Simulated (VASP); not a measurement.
# HfPbO3 (R-3m) in VASP: single point with PBEsol

Aim: the single point of HfPbO3 with PBEsol.

All numbers are computed with VASP 6.6.1; they aren't measurements. Logs are shortened: lines on timing, memory, paths and dates and some standing lists are left out, and cuts for length are marked.

## (1) The cell of the first run

The structure is trigonal, space group R-3m (No. 166). The conventional cell has a = 5.789 Å, b = 5.789 Å, c = 7.413 Å, α = 90.00°, β = 90.00°, γ = 120.00°. Within 2.8 Å of Hf (site symmetry -3m) lie 6 O at 2.08 Å. Pb (site symmetry -3m) has 12 O at 2.89 to 2.98 Å and 8 Hf at 3.56 to 3.71 Å within 3.8 Å. O (site symmetry 2/m) has 2 Hf at 2.08 Å within 2.8 Å.

## (2) Single point, PBEsol

Input file INCAR:

```
SYSTEM = HfPbO3
  ALGO = Normal
  EDIFF = 1E-6
  ENCUT = 520
  GGA = PS
  ISIF = 2
  ISMEAR = -1
  LASPH = .TRUE.
  LCHARG = .TRUE.
  LELF = .TRUE.
  LREAL = .FALSE.
  LVHAR = .TRUE.
  LWAVE = .FALSE.
  NBANDS = 29
  NELM = 60
  PREC = Accurate
  SIGMA = 0.05
```

Input file KPOINTS:

```
k-points
0
G
  5 5 5
  0 0 0
```

Input file POSCAR:

```
HfPbO3
1.0
    4.1554810000      0.0623322150      0.0623322150
    0.0623322150      4.1554810000      0.0623322150
    0.0623322150      0.0623322150      4.1554810000
Hf Pb O
1 1 3
Direct
    0.5000000000      0.5000000000      0.5000000000
    0.0000000000      0.0000000000      0.0000000000
    0.0000000000      0.5000000000      0.5000000000
    0.5000000000      0.0000000000      0.5000000000
    0.5000000000      0.5000000000      0.0000000000
```

Potentials or basis: VASP PAW PBE potentials, release 64 (Hf_pv, Pb_d, O).

The run is started by

```bash
> cat potpaw_PBE.64/Hf_pv/POTCAR potpaw_PBE.64/Pb_d/POTCAR potpaw_PBE.64/O/POTCAR > POTCAR
> mpirun -np 1 vasp_std > vasp.out
```

OUTCAR:

```text
SYSTEM = HfPbO3
   EDIFF = 1E-6
   ENCUT = 520
   GGA = PS
   ISIF = 2
   ISMEAR = -1
   LASPH = .TRUE.
   LREAL = .FALSE.
   NELM = 60
   PREC = Accurate

 ion  position               nearest neighbor table
   1  0.500  0.500  0.500-   3 2.08   4 2.08   5 2.08   5 2.08   4 2.08   3 2.08   2 3.56   2 3.56
                             2 3.56   2 3.56   2 3.56   2 3.56   2 3.71   2 3.71
   2  0.000  0.000  0.000-   3 2.89   4 2.89   3 2.89   5 2.89   4 2.89   5 2.89   3 2.98   3 2.98
                             4 2.98   5 2.98   4 2.98   5 2.98   1 3.56   1 3.56   1 3.56   1 3.56
   3  0.000  0.500  0.500-   1 2.08   1 2.08   2 2.89   2 2.89   2 2.98   2 2.98
   4  0.500  0.000  0.500-   1 2.08   1 2.08   2 2.89   2 2.89   2 2.98   2 2.98
   5  0.500  0.500  0.000-   1 2.08   1 2.08   2 2.89   2 2.89   2 2.98   2 2.98

  LATTYP: Found a trigonal (rhomboedric) cell.
 ALAT       =     4.1564158781
 COS(alpha) =     0.0302114049

  Lattice vectors:

 A1 = (   4.1554810000,   0.0623322150,   0.0623322150)
 A2 = (   0.0623322150,   4.1554810000,   0.0623322150)
 A3 = (   0.0623322150,   0.0623322150,   4.1554810000)

Analysis of symmetry for initial positions (statically):
=====================================================================
 Subroutine PRICEL returns:
 Original cell was already a primitive cell.

 Routine SETGRP: Setting up the symmetry group for a
 trigonal (rhombohedral) supercell.

 Subroutine GETGRP returns: Found 12 space group operations
 (whereof 12 operations were pure point group operations)
 out of a pool of 12 trial point group operations.

The static configuration has the point symmetry D_3d.

Analysis of symmetry for dynamics (positions and initial velocities):
=====================================================================
 Subroutine PRICEL returns:
 Original cell was already a primitive cell.

 Routine SETGRP: Setting up the symmetry group for a
 trigonal (rhombohedral) supercell.

 Subroutine GETGRP returns: Found 12 space group operations
 (whereof 12 operations were pure point group operations)
 out of a pool of 12 trial point group operations.

The dynamic configuration has the point symmetry D_3d.

 Subroutine INISYM returns: Found 12 space group operations
 (whereof 12 operations are pure point group operations),
 and found     1 'primitive' translations

----------------------------------------------------------------------------------------

                                     Primitive cell

  volume of cell :      71.7090

  direct lattice vectors                    reciprocal lattice vectors
     4.155481000  0.062332215  0.062332215     0.240752766 -0.003557923 -0.003557923
     0.062332215  4.155481000  0.062332215    -0.003557923  0.240752766 -0.003557923
     0.062332215  0.062332215  4.155481000    -0.003557923 -0.003557923  0.240752766

  length of vectors
     4.156415878  4.156415878  4.156415878     0.240805341  0.240805341  0.240805341

  position of ions in fractional coordinates (direct lattice)
     0.500000000  0.500000000  0.500000000
     0.000000000  0.000000000  0.000000000
     0.000000000  0.500000000  0.500000000
     0.500000000  0.000000000  0.500000000
     0.500000000  0.500000000  0.000000000

  ion indices of the primitive-cell ions
   primitive index   ion index
                 1           1
                 2           2
                 3           3
                 4           4
                 5           5

----------------------------------------------------------------------------------------

 KPOINTS: k-points

Automatic generation of k-mesh.
 Grid dimensions read from file:
 generate k-points for:    5    5    5

 Generating k-lattice:

  Cartesian coordinates                     Fractional coordinates (reciprocal lattice)
     0.048150553 -0.000711585 -0.000711585     0.200000000  0.000000000  0.000000000
    -0.000711585  0.048150553 -0.000711585     0.000000000  0.200000000  0.000000000
    -0.000711585 -0.000711585  0.048150553     0.000000000  0.000000000  0.200000000

  Length of vectors
     0.048161068  0.048161068  0.048161068

  Shift w.r.t. Gamma in fractional coordinates (k-lattice)
     0.000000000  0.000000000  0.000000000

 Subroutine IBZKPT returns following result:
 ===========================================

 Found     19 irreducible k-points:

 Following reciprocal coordinates:
            Coordinates               Weight
  0.000000  0.000000  0.000000      1.000000
  0.200000  0.000000  0.000000      6.000000
  0.400000  0.000000  0.000000      6.000000
  0.200000  0.200000  0.000000      6.000000
  0.400000  0.200000  0.000000     12.000000
 -0.400000  0.200000 -0.000000     12.000000
[... 11 lines left out ...]
  0.400000  0.400000  0.400000      2.000000
 -0.400000  0.400000  0.400000      6.000000
   k-points           NKPTS =     19   k-points in BZ     NKDIM =     19   number of bands    NBANDS=     29
   number of dos      NEDOS =    301   number of ions     NIONS =      5
   total plane-waves  NPLWV =  32768
   dimension x,y,z NGX =    32 NGY =   32 NGZ =   32
   dimension x,y,z NGXF=    64 NGYF=   64 NGZF=   64
   ions per type =               1   1   3
   NGX,Y,Z   is equivalent  to a cutoff of  12.80, 12.80, 12.80 a.u.
   NGXF,Y,Z  is equivalent  to a cutoff of  25.60, 25.60, 25.60 a.u.
 SYSTEM =  HfPbO3
   PREC   = accura    normal or accurate (medium, high low for compatibility)
   ISTART =      0    job   : 0-new  1-cont  2-samecut
   ICHARG =      2    charge: 1-file 2-atom 10-const
   ISPIN  =      1    spin polarized calculation?
   LNONCOLLINEAR =      F non collinear calculations
   LSORBIT =      F    spin-orbit coupling
   LASPH  =      T    aspherical Exc in radial PAW
   ENCUT  =  520.0 eV  38.22 Ry    6.18 a.u.   7.73  7.73  7.73*2*pi/ulx,y,z
   NELM   =     60;   NELMIN=  2; NELMDL= -5     # of ELM steps
   EDIFF  = 0.1E-05   stopping-criterion for ELM
   LREAL  =      F    real-space projection
   EDIFFG = 0.1E-04   stopping-criterion for IOM
   NSW    =      0    number of steps for IOM
   IBRION =     -1    ionic relax: 0-MD 1-quasi-New 2-CG
   NFREE  =      0    steps in history (QN), initial steepest desc. (CG)
   ISIF   =      2    stress and relaxation
   ISYM   =      2    0-nonsym 1-usesym 2-fastsym
   POTIM  = 0.5000    time-step for ionic-motion
   TEBEG  =    0.0;   TEEND  =   0.0 temperature during run
   PSTRESS=    0.0 pullay stress
   NELECT =      42.0000    total number of electrons
   NUPDOWN=      -1.0000    fix difference up-down
   EMIN   =  10.00;   EMAX   =-10.00  energy-range for DOS
   EFERMI =   0.00;   METHOD = LEGACY
   ISMEAR =    -1;   SIGMA  =   0.05  broadening in eV -4-tet -1-fermi 0-gaus
   EFERMI_NEDOS =   21; number of points for ismear=-14 and -15
   IALGO  =     38    algorithm
   IMIX   =      4    mixing-type and parameters
     AMIX     =   0.40;   BMIX     =  1.00
     AMIX_MAG =   1.60;   BMIX_MAG =  1.00
  volume/ion in A,a.u.               =      14.34        96.78
  Fermi-wavevector in a.u.,A,eV,Ry     =   1.369725  2.588405 25.526526  1.876147
  Thomas-Fermi vector in A             =   2.495575
   LORBIT       =      0    0 simple, 1 ext, 2 COOP (PROOUT), +10 PAW based schemes
   GGA     = PS    functional components
   LHFCALC =     F    Hartree Fock is set to
   AEXX    =    0.0000 exact exchange contribution
   IVDW    =     0    specifies the selected vdW correction
   LEPSILON=     F    determine dielectric tensor
   LRPA    =     F    only Hartree local field effects (RPA)
 non-spin polarized calculation
  energy-cutoff  :      520.00
  volume of cell :       71.71
 maximum number of plane-waves:      1947
   NGX = 15   NGY = 15   NGZ = 15

 number of electron      42.0000011 magnetization

 Free energy of the ion-electron system (eV)
  ---------------------------------------------------
  ext. energy  EPLUGINS =         0.00000000
  ---------------------------------------------------
  free energy    TOTEN  =       -42.96731674 eV

  energy without entropy =      -42.96731674  energy(sigma->0) =      -42.96731674

 E-fermi :   4.8895     XC(G=0): -11.2258

 val. band max:        3.7689582990   @ k =  -0.4000   0.4000   0.4000
 cond. band min:       6.5426606250   @ k =   0.4000   0.0000   0.0000
 fundamental gap:      2.7737023260
 Fermi energy:         4.8895348551

 k-point     1 :       0.0000    0.0000    0.0000
  band No.  band energies     occupation
      1     -24.8866      2.00000
      2     -24.8866      2.00000
      3     -24.8377      2.00000
      4     -13.1436      2.00000
      5     -12.4491      2.00000
      6     -12.4491      2.00000
[... 21 lines left out ...]
     28      12.1354      0.00000
     29      12.1354      0.00000

 k-point     2 :       0.2000    0.0000    0.0000
  band No.  band energies     occupation
      1     -24.9245      2.00000
      2     -24.8852      2.00000
      3     -24.8459      2.00000
      4     -12.9869      2.00000
      5     -12.3924      2.00000
      6     -12.2953      2.00000
[... 21 lines left out ...]
     28      12.2755      0.00000
     29      13.3248      0.00000

 k-point     3 :       0.4000    0.0000    0.0000
  band No.  band energies     occupation
      1     -24.9956      2.00000
      2     -24.8830      2.00000
      3     -24.8476      2.00000
      4     -12.7985      2.00000
      5     -12.2726      2.00000
      6     -12.0184      2.00000
[... 21 lines left out ...]
     28      12.4117      0.00000
     29      14.0667      0.00000

 k-point     4 :       0.2000    0.2000    0.0000
  band No.  band energies     occupation
      1     -24.9304      2.00000
      2     -24.9127      2.00000
      3     -24.8568      2.00000
      4     -12.8460      2.00000
      5     -12.2980      2.00000
      6     -12.2079      2.00000
[... 437 lines left out ...]
     28      14.1628      0.00000
     29      16.0940      0.00000

 k-point    18 :       0.4000    0.4000    0.4000
  band No.  band energies     occupation
      1     -24.9960      2.00000
      2     -24.9960      2.00000
      3     -24.9596      2.00000
      4     -12.1821      2.00000
      5     -12.1035      2.00000
      6     -12.1035      2.00000
[... 21 lines left out ...]
     28      14.7587      0.00000
     29      14.7587      0.00000

 k-point    19 :      -0.4000    0.4000    0.4000
  band No.  band energies     occupation
      1     -24.9962      2.00000
      2     -24.9960      2.00000
      3     -24.9593      2.00000
      4     -12.1481      2.00000
      5     -12.1296      2.00000
      6     -12.0906      2.00000
[... 21 lines left out ...]
     28      14.8532      0.00000
     29      15.0452      0.00000

------------------------ aborting loop because EDIFF is reached ----------------------------------------

  FORCE on cell =-STRESS in cart. coord.  units (eV):
  Direction    XX          YY          ZZ          XY          YZ          ZX
  --------------------------------------------------------------------------------------
  -------------------------------------------------------------------------------------
  Total       -2.5948022     -2.5948022     -2.5948022     -0.9362247     -0.9362247     -0.9362247
  in kB      -57.9750656    -57.9750656    -57.9750656    -20.9178516    -20.9178516    -20.9178516
  external PRESSURE =     -57.9750656 kB  Pullay stress =       0.0000000 kB

 VOLUME and BASIS-vectors are now :
 -----------------------------------------------------------------------------
  energy-cutoff  :      520.00
  volume of cell :       71.71
      direct lattice vectors                 reciprocal lattice vectors
     4.155481000  0.062332215  0.062332215     0.240752766 -0.003557923 -0.003557923
     0.062332215  4.155481000  0.062332215    -0.003557923  0.240752766 -0.003557923
     0.062332215  0.062332215  4.155481000    -0.003557923 -0.003557923  0.240752766

 POSITION                                       TOTAL-FORCE (eV/Angst)
 -----------------------------------------------------------------------------------
      2.14007      2.14007      2.14007        -0.000000      0.000000     -0.000000
      0.00000      0.00000      0.00000        -0.000000      0.000000      0.000000
      0.06233      2.10891      2.10891        -0.000000     -0.000000      0.000000
      2.10891      0.06233      2.10891        -0.000000     -0.000000     -0.000000
      2.10891      2.10891      0.06233         0.000000     -0.000000      0.000000
 -----------------------------------------------------------------------------------
    total drift:                                0.000000     -0.000000     -0.000000

  FREE ENERGIE OF THE ION-ELECTRON SYSTEM (eV)
  ---------------------------------------------------
  free  energy   TOTEN  =       -42.9673167396 eV

  energy  without entropy=      -42.9673167395  energy(sigma->0) =      -42.96731674
```

Wall time 75 s (1 thread of AMD EPYC 7R13, shared host); peak memory 0.17 GiB.

What came out:

* Free energy: -42.9673 eV
* Pressure: -5.8 GPa
* Band gap on the k mesh: 2.77 eV, indirect (least direct gap 3.02 eV)

Stress tensor (GPa, compression positive):
```
-5.80 -2.09 -2.09
-2.09 -5.80 -2.09
-2.09 -2.09 -5.80
```

Caveat: the PAW data sets were made with another functional, which shifts forces and pressure a little; spin-orbit coupling is left out, which moves the levels of the heavy elements.
